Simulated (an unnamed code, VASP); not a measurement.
# CrTe in two plane-wave programs, part 3 of 3

Wanted: the spread between two codes on one cell, functional and k mesh.  The cell comes out of the VASP series on this material, whose earlier steps may have relaxed, scaled or displaced it; both programs get it as it stands.

VASP 6.6.1 and the unnamed code.

So far. Step 4 (Comparison): The walks stopped with 0.00 GPa left in the unnamed code and 0.01 GPa in VASP; each walk ends within a tolerance, so the volume difference is uncertain by about these residues over the bulk modulus, most in soft cells.

In doubt: warnings of the run leave room for a lower electronic state, so energies may not be the lowest and differences between runs may mislead.

## Step 5: unnamed code: relaxation of cell and atoms, PBEsol

Level of this step: the unnamed code beside VASP: Kohn-Sham DFT, plane waves, PBEsol (unnamed code).

The relaxed volume is the usual yardstick between codes: its relative difference is about their pressure difference at one cell divided by the bulk modulus. The cell compared in this pair holds 83.85 Å³, against 92.85 Å³ for the pair before.

The cell comes out of the VASP series on this material, whose earlier steps may have relaxed, scaled or displaced it; both programs get it as it stands.

Contents of input.yaml:

```yaml
crystal:
  lattice:
    - [4.0262903233, 0.0, 0.0]
    - [-2.0131451616, 3.4868697029, 0.0]
    - [0.0, 0.0, 5.9725319546]
  atoms:
    - { symbol: Te, position: [0.6666666667, 0.3333333333, 0.75] }
    - { symbol: Te, position: [0.3333333333, 0.6666666667, 0.25] }
    - { symbol: Cr, position: [0.0, 0.0, 0.5], spin: 3.0 }
    - { symbol: Cr, position: [0.0, 0.0, 0.0], spin: 3.0 }
hamiltonian:
  xc: pbesol
  pseudopotentials: { kind: paw }
magnetization:
  spin_polarized: true
kpoints:
  mp_grid: { grid: [8, 8, 6] }
scf:
  occupations: { method: gaussian, width: 0.05 }
relax:
  f_tol: 0.01
  max_steps: 60
  cell: { stress_tol: 0.05 }
output:
  forces: true
  stress: true
```

Run with:

```
$ dft run input.yaml --threads 4 --pin off --max-ram 9216MiB --backend cpu --events-out ev --progress --plain --runs-dir out
```

Numbers of over 12 decimals in the logs are rounded to 6 here.

Output:

```text
[...]
Crystal: 4 atoms, lattice volume = 83.849 Å³
Basis set: ecut = 420 eV, 1639 PW (Γ), exchange–correlation on 54×54×80 points (8 copies of the dense FFT grid, shifted against one another)
Bands: 40, of which v1, the nominal top of the filled ones, is band 30 counted from 1 (29 counted from 0)
Symmetry: 24 space group operations
[...]
cell:  # Å, volume = 84.0309 Å³
    - [4.031895, -2.8907694886876722e-11, 0.0]
    - [-2.015947, 3.491723, 0.0]
    - [0.0, 0.0, 5.968842]
  atoms:
    - { symbol: Te, position: [0.666667, 0.333333, 0.750000] }
    - { symbol: Te, position: [0.333333, 0.666667, 0.250000] }
    - { symbol: Cr, position: [0, 0, 0.500000] }
    - { symbol: Cr, position: [0, 0, 0] }
[key lines of the parts left out:]
SCF converged after 6 iterations
Magnetization: 6.8877 μB (33.4438 up, 26.5562 down)
Free energy (F): -20501.142289 eV
Fermi energy:    13.421355 eV
P = ⅓ Tr σ = -0.0397 GPa (-0.397 kbar)
```

It took 13 s on 4 threads of Arm Neoverse V1, shared host; peak memory 0.56 GiB; 47 s of CPU time.

## Step 6: VASP: relaxation of cell and atoms, PBEsol

The same cell, functional, mesh and smearing now go to VASP, with its own data sets and cutoff.

Contents of INCAR:

```
SYSTEM = CrTe
PREC = Accurate
ENCUT = 450
EDIFF = 1E-06
NELM = 100
ISMEAR = 0
SIGMA = 0.05
LREAL = .FALSE.
ALGO = Normal
GGA = PS
NBANDS = 30
ISPIN = 2
MAGMOM = 0 0 3 3
LASPH = .TRUE.
LMAXMIX = 4
LORBIT = 11
LWAVE = .FALSE.
LCHARG = .FALSE.
KPAR = 8
IBRION = 2
NSW = 50
ISIF = 3
EDIFFG = -0.006
```

Contents of POSCAR:

```
CrTe
1.0
    4.0262903233      0.0000000000      0.0000000000
   -2.0131451616      3.4868697029      0.0000000000
    0.0000000000      0.0000000000      5.9725319546
Te Cr
2 2
Direct
    0.6666666667      0.3333333333      0.7500000000
    0.3333333333      0.6666666667      0.2500000000
    0.0000000000      0.0000000000      0.5000000000
    0.0000000000      0.0000000000      0.0000000000
```

Contents of KPOINTS:

```
Automatic mesh
0
Gamma
8 8 6
0 0 0
```

The projector-augmented-wave data sets are Te and Cr_pv (PBE family, release 64).

Run with:

```
$ mpirun -np 8 vasp_std
```

Output:

```text
[banner, memory and clock lines left out]
running    8 mpi-ranks, on    1 nodes
[...]
[... a notice as in an earlier step ...]

|                                                                             |
|               ----> ADVICE to this user running VASP <----                  |
|                                                                             |
|     You enforced a specific xc type in the INCAR file but a different       |
|     [... a line on the potential file left out ...]
|     I HOPE YOU KNOW WHAT YOU ARE DOING!                                     |
|                                                                             |

 LDA part: xc-table for (Slater+PW92), standard interpolation
 POSCAR, INCAR and KPOINTS ok, starting setup
[...]
entering main loop
       N       E                     dE             d eps       ncg     rms          rms(c)
DAV:   1     0.301717033175E+03    0.30172E+03   -0.16958E+04  5192   0.105E+03
DAV:   2    -0.118808917490E+02   -0.31360E+03   -0.29966E+03  4926   0.317E+02
DAV:   3    -0.279677520851E+02   -0.16087E+02   -0.15692E+02  5758   0.779E+01
DAV:   4    -0.283338410864E+02   -0.36609E+00   -0.36540E+00  5672   0.109E+01
[...]
DAV:  14    -0.273129416861E+02    0.13759E-05   -0.39030E-06  4906   0.115E-02    0.732E-03
DAV:  15    -0.273129404943E+02    0.11918E-05   -0.82988E-07  3442   0.748E-03    0.248E-03
DAV:  16    -0.273129402369E+02    0.25737E-06   -0.90406E-08  3234   0.205E-03
   1 F= -.27312940E+02 E0= -.27310493E+02  d E =-.273129E+02  mag=     6.8783
[... from here on, the cycles between the ionic steps are left out ...]
   2 F= -.27312992E+02 E0= -.27310548E+02  d E =-.515078E-04  mag=     6.8706
   3 F= -.27313002E+02 E0= -.27310555E+02  d E =-.615951E-04  mag=     6.8669
   4 F= -.27313005E+02 E0= -.27310549E+02  d E =-.646125E-04  mag=     6.8609
   5 F= -.27313007E+02 E0= -.27310555E+02  d E =-.662898E-04  mag=     6.8640
   6 F= -.27313017E+02 E0= -.27310553E+02  d E =-.108115E-04  mag=     6.8656
 trial-energy change:   -0.000011  1 .order   -0.000015   -0.000017   -0.000012
 step:   3.9301(harm=  3.9301)  dis= 0.00000  next Energy=   -27.313036 (dE=-0.296E-04)
 reached required accuracy - stopping structural energy minimisation
```

Hardware: 8 MPI ranks of Intel Xeon 6975P-C (Granite Rapids), shared host.

Parts of OUTCAR (step 6):

```text
  Total        0.0148694      0.0148694     -0.0095121      0.0000000      0.0000000     -0.0000000
  in kB        0.2845186      0.2845186     -0.1820099      0.0000000      0.0000000     -0.0000000
  external PRESSURE =       0.1290091 kB  Pullay stress =       0.0000000 kB

 POSITION                                       TOTAL-FORCE (eV/Angst)
 -----------------------------------------------------------------------------------
      2.01362      1.16256      4.47106        -0.000000      0.000000      0.000000
     -0.00000      2.32513      1.49035         0.000000      0.000000     -0.000000
      0.00000      0.00000      2.98070        -0.000000     -0.000000      0.000000
      0.00000      0.00000     -0.00000        -0.000000     -0.000000      0.000000
 -----------------------------------------------------------------------------------
    total drift:                               -0.000000      0.000000      0.000000

  FREE ENERGIE OF THE ION-ELECTRON SYSTEM (eV)
  ---------------------------------------------------
  free  energy   TOTEN  =       -27.3130173383 eV

  energy  without entropy=      -27.3080894458  energy(sigma->0) =      -27.31055339

 magnetization (x)
# of ion       s       p       d       tot
------------------------------------------
    1        0.003  -0.122   0.024  -0.095
    2        0.003  -0.122   0.024  -0.095
    3        0.038   0.035   3.168   3.241
    4        0.038   0.035   3.168   3.241
--------------------------------------------------
tot          0.084  -0.174   6.383   6.292

[... 1 part as in an earlier step ...]

[... 3 further parts left out ...]
[key lines of the parts left out:]
E-fermi :   8.8782
```

## Step 7: Differences

What differs besides the data sets and the points named for the pairs above, as far as they apply: the unnamed code makes its cores anew for this functional, VASP keeps those of its PBE data sets. Total energies have different zeros and are not compared.

Both answers:

```tsv
quantity	unnamed code	VASP	difference
volume (Å³)	84.03	83.73	+0.36 %
edge a after relaxation, in the typed setting (Å)	4.032	4.027	+0.12 %
edge c after relaxation, in the typed setting (Å)	5.969	5.961	+0.12 %
total moment (μB)	6.89	6.87	+0.02
moment on Cr4 (μB)	3.22	3.24	-0.02
moment on Cr3 (μB)	3.22	3.24	-0.02
moment on Te2 (μB)	-0.08	-0.10	+0.02
moment on Te1 (μB)	-0.08	-0.10	+0.02
```

The walks stopped with -0.04 GPa left in the unnamed code and 0.01 GPa in VASP; each walk ends within a tolerance, so the volume difference is uncertain by about these residues over the bulk modulus, most in soft cells.

## Step 8: Summary of results

- difference in volume (relaxation of cell and atoms, PBE): 0.39 %
- difference in volume (relaxation of cell and atoms, PBEsol): 0.36 %

The difference in volume is 0.39 % (relaxation of cell and atoms, PBE), within the 1.2 % picked in this series as the mark of a large difference, as far as the stopping tolerances let one tell. How closely two codes agree says nothing of how well the functional describes the real material.

[Lines on the potential files, build, host, timing and source positions are cut from VASP's logs without a mark.]

[Logs are printed without paths, hosts, clocks, repeated set-up lines and the standing remarks that a program may print on its own settings, such as how far it seeks lower states.]

[Hosts, paths, dates, database ids (printed as entryN), source tags and the programs' standing remarks are cut or masked in the printed files.]
